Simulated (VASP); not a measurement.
# TaRu3 in VASP: reference runs

How does TaRu3 come out in PBE? The cell is run as given.

All numbers are computed with VASP 6.6.1; they aren't measurements. Logs are shortened: lines on timing, memory, paths and dates and some standing lists are left out, and cuts for length are marked.

## 1. The cell of the first run

The cell holds a slab with vacuum, 12 atoms: a = 3.878 Å, b = 3.878 Å, c = 24.694 Å, α = 90.00°, β = 90.00°, γ = 90.00°.

## 2. Single point, PBE (the (1 0 0) slab of TaRu3, cut from the database cell, not relaxed)

Input file INCAR:

```
SYSTEM = TaRu3
PREC = Accurate
ENCUT = 520
EDIFF = 1E-7
ISMEAR = -1
SIGMA = 0.05
LREAL = .FALSE.
LASPH = .TRUE.
NELM = 60
ALGO = Normal
ISIF = 2
LWAVE = .FALSE.
LCHARG = .TRUE.
LDIPOL = .TRUE.
IDIPOL = 3
DIPOL = 0.5 0.5 0.500
GGA = PE
LELF = .TRUE.
LVHAR = .TRUE.
LVACPOTAV = .TRUE.
NBANDS = 92
```

Input file KPOINTS:

```
Automatic mesh
0
G
  7 7 1
  0 0 0
```

Input file POSCAR:

```
TaRu3
1.0
    3.8775086233      0.0000000000      0.0000000000
    0.0000000000      3.8775086233      0.0000000000
    0.0000000000      0.0000000000     24.6937715582
Ta Ru
3 9
Direct
    0.5000000000      0.5000000000      0.3037203119
    0.5000000000      0.5000000000      0.4607440624
    0.5000000000      0.5000000000      0.6177678129
    0.0000000000      0.0000000000      0.3037203119
    0.5000000000      0.0000000000      0.3822321871
    0.0000000000      0.5000000000      0.3822321871
    0.0000000000      0.0000000000      0.4607440624
    0.5000000000      0.0000000000      0.5392559376
    0.0000000000      0.5000000000      0.5392559376
    0.0000000000      0.0000000000      0.6177678129
    0.5000000000      0.0000000000      0.6962796881
    0.0000000000      0.5000000000      0.6962796881
```

Potentials or basis: VASP PAW PBE potentials, release 64 (Ta_pv, Ru_pv).

Run with:

```console
> cat potpaw_PBE.64/Ta_pv/POTCAR potpaw_PBE.64/Ru_pv/POTCAR > POTCAR
> mpirun -np 1 vasp_std > vasp.out
```

OUTCAR:

```text
SYSTEM = TaRu3
   PREC = Accurate
   ENCUT = 520
   EDIFF = 1E-7
   ISMEAR = -1
   LREAL = .FALSE.
   LASPH = .TRUE.
   NELM = 60
   ISIF = 2
   GGA = PE

 ion  position               nearest neighbor table
   1  0.500  0.500  0.304-   5 2.74   6 2.74   5 2.74   6 2.74   4 2.74   4 2.74   4 2.74   4 2.74

   2  0.500  0.500  0.461-   8 2.74   9 2.74   8 2.74   9 2.74   7 2.74   7 2.74   7 2.74   7 2.74
                             6 2.74   5 2.74   6 2.74   5 2.74
   3  0.500  0.500  0.618-  11 2.74  12 2.74  11 2.74  12 2.74  10 2.74  10 2.74  10 2.74  10 2.74
                             9 2.74   8 2.74   9 2.74   8 2.74
   4  0.000  0.000  0.304-   5 2.74   6 2.74   6 2.74   5 2.74   1 2.74   1 2.74   1 2.74   1 2.74

   5  0.500  0.000  0.382-   1 2.74   4 2.74   1 2.74   4 2.74   6 2.74   6 2.74   6 2.74   6 2.74
                             2 2.74   2 2.74   7 2.74   7 2.74
   6  0.000  0.500  0.382-   1 2.74   4 2.74   4 2.74   1 2.74   5 2.74   5 2.74   5 2.74   5 2.74
                             2 2.74   2 2.74   7 2.74   7 2.74
   7  0.000  0.000  0.461-   8 2.74   9 2.74   9 2.74   8 2.74   2 2.74   2 2.74   2 2.74   2 2.74
                             5 2.74   5 2.74   6 2.74   6 2.74
   8  0.500  0.000  0.539-   2 2.74   7 2.74   2 2.74   7 2.74   9 2.74   9 2.74   9 2.74   9 2.74
                             3 2.74   3 2.74  10 2.74  10 2.74
   9  0.000  0.500  0.539-   2 2.74   7 2.74   7 2.74   2 2.74   8 2.74   8 2.74   8 2.74   8 2.74
                             3 2.74   3 2.74  10 2.74  10 2.74
  10  0.000  0.000  0.618-  11 2.74  12 2.74  12 2.74  11 2.74   3 2.74   3 2.74   3 2.74   3 2.74
                             8 2.74   8 2.74   9 2.74   9 2.74
  11  0.500  0.000  0.696-   3 2.74  10 2.74   3 2.74  10 2.74  12 2.74  12 2.74  12 2.74  12 2.74

  12  0.000  0.500  0.696-   3 2.74  10 2.74  10 2.74   3 2.74  11 2.74  11 2.74  11 2.74  11 2.74

  LATTYP: Found a simple tetragonal cell.
 ALAT       =     3.8775086233
 C/A-ratio  =     6.3684633504

  Lattice vectors:

 A1 = (   3.8775086233,   0.0000000000,   0.0000000000)
 A2 = (   0.0000000000,   3.8775086233,   0.0000000000)
 A3 = (   0.0000000000,   0.0000000000,  24.6937715582)

Analysis of symmetry for initial positions (statically):
=====================================================================
 Subroutine PRICEL returns:
 Original cell was already a primitive cell.

 Routine SETGRP: Setting up the symmetry group for a
 simple tetragonal supercell.

 Subroutine GETGRP returns: Found  8 space group operations
 (whereof  8 operations were pure point group operations)
 out of a pool of 16 trial point group operations.

The static configuration has the point symmetry C_4v.

Analysis of symmetry for dynamics (positions and initial velocities):
=====================================================================
 Subroutine PRICEL returns:
 Original cell was already a primitive cell.

 Routine SETGRP: Setting up the symmetry group for a
 simple tetragonal supercell.

 Subroutine GETGRP returns: Found  8 space group operations
 (whereof  8 operations were pure point group operations)
 out of a pool of 16 trial point group operations.

The dynamic configuration has the point symmetry C_4v.

 Subroutine INISYM returns: Found  8 space group operations
 (whereof  8 operations are pure point group operations),
 and found     1 'primitive' translations

----------------------------------------------------------------------------------------

                                     Primitive cell

  volume of cell :     371.2727

  direct lattice vectors                    reciprocal lattice vectors
     3.877508623  0.000000000  0.000000000     0.257897557  0.000000000  0.000000000
     0.000000000  3.877508623  0.000000000     0.000000000  0.257897557  0.000000000
     0.000000000  0.000000000 24.693771558     0.000000000  0.000000000  0.040496042

  length of vectors
     3.877508623  3.877508623 24.693771558     0.257897557  0.257897557  0.040496042

  position of ions in fractional coordinates (direct lattice)
     0.500000000  0.500000000  0.303720312
     0.500000000  0.500000000  0.460744062
     0.500000000  0.500000000  0.617767813
     0.000000000  0.000000000  0.303720312
     0.500000000  0.000000000  0.382232187
     0.000000000  0.500000000  0.382232187
     0.000000000  0.000000000  0.460744062
     0.500000000  0.000000000  0.539255938
     0.000000000  0.500000000  0.539255938
     0.000000000  0.000000000  0.617767813
[... 32 lines left out ...]

  Length of vectors
     0.036842508  0.036842508  0.040496042

  Shift w.r.t. Gamma in fractional coordinates (k-lattice)
     0.000000000  0.000000000  0.000000000

 Subroutine IBZKPT returns following result:
 ===========================================

 Found     10 irreducible k-points:

 Following reciprocal coordinates:
            Coordinates               Weight
  0.000000  0.000000  0.000000      1.000000
  0.142857  0.000000  0.000000      4.000000
  0.285714  0.000000  0.000000      4.000000
  0.428571  0.000000  0.000000      4.000000
  0.142857  0.142857  0.000000      4.000000
  0.285714  0.142857  0.000000      8.000000
  0.428571  0.142857  0.000000      8.000000
  0.285714  0.285714  0.000000      4.000000
  0.428571  0.285714  0.000000      8.000000
  0.428571  0.428571  0.000000      4.000000
   k-points           NKPTS =     10   k-points in BZ     NKDIM =     10   number of bands    NBANDS=     92
   number of dos      NEDOS =    301   number of ions     NIONS =     12
   total plane-waves  NPLWV = 172800
   dimension x,y,z NGX =    30 NGY =   30 NGZ =  192
   dimension x,y,z NGXF=    60 NGYF=   60 NGZF=  384
   ions per type =               3   9
   NGX,Y,Z   is equivalent  to a cutoff of  12.86, 12.86, 12.93 a.u.
   NGXF,Y,Z  is equivalent  to a cutoff of  25.72, 25.72, 25.85 a.u.
 SYSTEM =  TaRu3
   PREC   = accura    normal or accurate (medium, high low for compatibility)
   ISTART =      0    job   : 0-new  1-cont  2-samecut
   ICHARG =      2    charge: 1-file 2-atom 10-const
   ISPIN  =      1    spin polarized calculation?
   LNONCOLLINEAR =      F non collinear calculations
   LSORBIT =      F    spin-orbit coupling
   LASPH  =      T    aspherical Exc in radial PAW
   ENCUT  =  520.0 eV  38.22 Ry    6.18 a.u.   7.21  7.21 45.91*2*pi/ulx,y,z
   NELM   =     60;   NELMIN=  2; NELMDL= -5     # of ELM steps
   EDIFF  = 0.1E-06   stopping-criterion for ELM
   LREAL  =      F    real-space projection
   EDIFFG = 0.1E-05   stopping-criterion for IOM
   NSW    =      0    number of steps for IOM
   IBRION =     -1    ionic relax: 0-MD 1-quasi-New 2-CG
   NFREE  =      0    steps in history (QN), initial steepest desc. (CG)
   ISIF   =      2    stress and relaxation
   ISYM   =      2    0-nonsym 1-usesym 2-fastsym
   POTIM  = 0.5000    time-step for ionic-motion
   TEBEG  =    0.0;   TEEND  =   0.0 temperature during run
   PSTRESS=    0.0 pullay stress
   NELECT =     159.0000    total number of electrons
   NUPDOWN=      -1.0000    fix difference up-down
   EMIN   =  10.00;   EMAX   =-10.00  energy-range for DOS
   EFERMI =   0.00;   METHOD = LEGACY
   ISMEAR =    -1;   SIGMA  =   0.05  broadening in eV -4-tet -1-fermi 0-gaus
   EFERMI_NEDOS =   21; number of points for ismear=-14 and -15
   IALGO  =     38    algorithm
   IMIX   =      4    mixing-type and parameters
     AMIX     =   0.40;   BMIX     =  1.00
     AMIX_MAG =   1.60;   BMIX_MAG =  1.00
  volume/ion in A,a.u.               =      30.94       208.79
  Fermi-wavevector in a.u.,A,eV,Ry     =   1.233984  2.331892 20.717818  1.522717
  Thomas-Fermi vector in A             =   2.368692
   LORBIT       =      0    0 simple, 1 ext, 2 COOP (PROOUT), +10 PAW based schemes
   GGA     = PE    functional components
[... 5 lines left out ...]
 non-spin polarized calculation
  energy-cutoff  :      520.00
  volume of cell :      371.27
 maximum number of plane-waves:     10014
 NGX is ok and might be reduce to    30
   NGX = 15   NGY = 15   NGZ = 91

 dipolmoment           0.000000      0.000000      0.000374 electrons x Angstroem

 number of electron     159.0000029 magnetization

 dipolmoment           0.000000      0.000000     -0.008884 electrons x Angstroem

 Free energy of the ion-electron system (eV)
  ---------------------------------------------------
  ext. energy  EPLUGINS =         0.00000000
  ---------------------------------------------------
  free energy    TOTEN  =      -115.33451754 eV

  energy without entropy =     -115.19814401  energy(sigma->0) =     -115.26633077

 E-fermi :   2.5896     XC(G=0):  -7.3429

 val. band max:        2.5817068150   @ k =   0.4286   0.1429   0.0000
 cond. band min:       2.5934772020   @ k =   0.2857   0.1429   0.0000
 fundamental gap:      0.0117703871
 Fermi energy:         2.5895511636

 k-point     1 :       0.0000    0.0000    0.0000
  band No.  band energies     occupation
      1     -40.1719      2.00000
      2     -40.1719      2.00000
      3     -40.1645      2.00000
      4     -40.1097      2.00000
      5     -40.1097      2.00000
      6     -40.0604      2.00000
[... 929 lines left out ...]
     90       4.6717      0.00000
     91       4.8464      0.00000
 [bands above 91 left out]

------------------------ aborting loop because EDIFF is reached ----------------------------------------

  FORCE on cell =-STRESS in cart. coord.  units (eV):
  Direction    XX          YY          ZZ          XY          YZ          ZX
  --------------------------------------------------------------------------------------
  -------------------------------------------------------------------------------------
  Total       -5.9359625     -5.9359625     -2.0211377      0.0000000      0.0000000      0.0000000
  in kB      -25.6158492    -25.6158492     -8.7219483      0.0000000      0.0000000      0.0000000
  external PRESSURE =     -19.9845489 kB  Pullay stress =       0.0000000 kB

 VOLUME and BASIS-vectors are now :
 -----------------------------------------------------------------------------
  energy-cutoff  :      520.00
  volume of cell :      371.27
      direct lattice vectors                 reciprocal lattice vectors
     3.877508623  0.000000000  0.000000000     0.257897557  0.000000000  0.000000000
     0.000000000  3.877508623  0.000000000     0.000000000  0.257897557  0.000000000
     0.000000000  0.000000000 24.693771558     0.000000000  0.000000000  0.040496042

 POSITION                                       TOTAL-FORCE (eV/Angst)
 -----------------------------------------------------------------------------------
      1.93875      1.93875      7.50000         0.000000      0.000000      1.228939
      1.93875      1.93875     11.37751        -0.000000     -0.000000     -0.010491
      1.93875      1.93875     15.25502         0.000000      0.000000      0.539020
      0.00000      0.00000      7.50000         0.000000      0.000000     -0.467214
      1.93875      0.00000      9.43875         0.000000      0.000000     -0.509437
      0.00000      1.93875      9.43875         0.000000      0.000000     -0.509437
      0.00000      0.00000     11.37751         0.000000      0.000000     -0.094113
      1.93875      0.00000     13.31626         0.000000      0.000000      0.116969
      0.00000      1.93875     13.31626         0.000000      0.000000      0.116969
      0.00000      0.00000     15.25502         0.000000      0.000000      0.543464
      1.93875      0.00000     17.19377         0.000000      0.000000     -0.477334
      0.00000      1.93875     17.19377        -0.000000      0.000000     -0.477334
 -----------------------------------------------------------------------------------
    total drift:                                0.000000      0.000000      0.000012

  FREE ENERGIE OF THE ION-ELECTRON SYSTEM (eV)
  ---------------------------------------------------
  free  energy   TOTEN  =      -115.3345175363 eV

  energy  without entropy=     -115.1981440114  energy(sigma->0) =     -115.26633077

 vacuum level on the upper side and lower side of the slab         7.224         7.331
```

It took 15 min on 1 thread of AMD EPYC 7R13 (Zen 3), shared host; peak memory 0.53 GiB.

Results:

```
Free energy                     : -115.3345 eV
Largest force                   : 1.229 eV/Å
Band gap on the k mesh          : none (metal or under the smearing width)
Work function of the upper face : 4.63 eV
Work function of the lower face : 4.74 eV
```

Forces on the atoms (eV/Å):
```
Ta   0.000  0.000  1.229
Ta   0.000  0.000 -0.010
Ta   0.000  0.000  0.539
Ru   0.000  0.000 -0.467
Ru   0.000  0.000 -0.509
Ru   0.000  0.000 -0.509
Ru   0.000  0.000 -0.094
Ru   0.000  0.000  0.117
Ru   0.000  0.000  0.117
Ru   0.000  0.000  0.543
Ru   0.000  0.000 -0.477
Ru   0.000  0.000 -0.477
```

Spin-orbit coupling is left out, which matters for the levels of Ta.
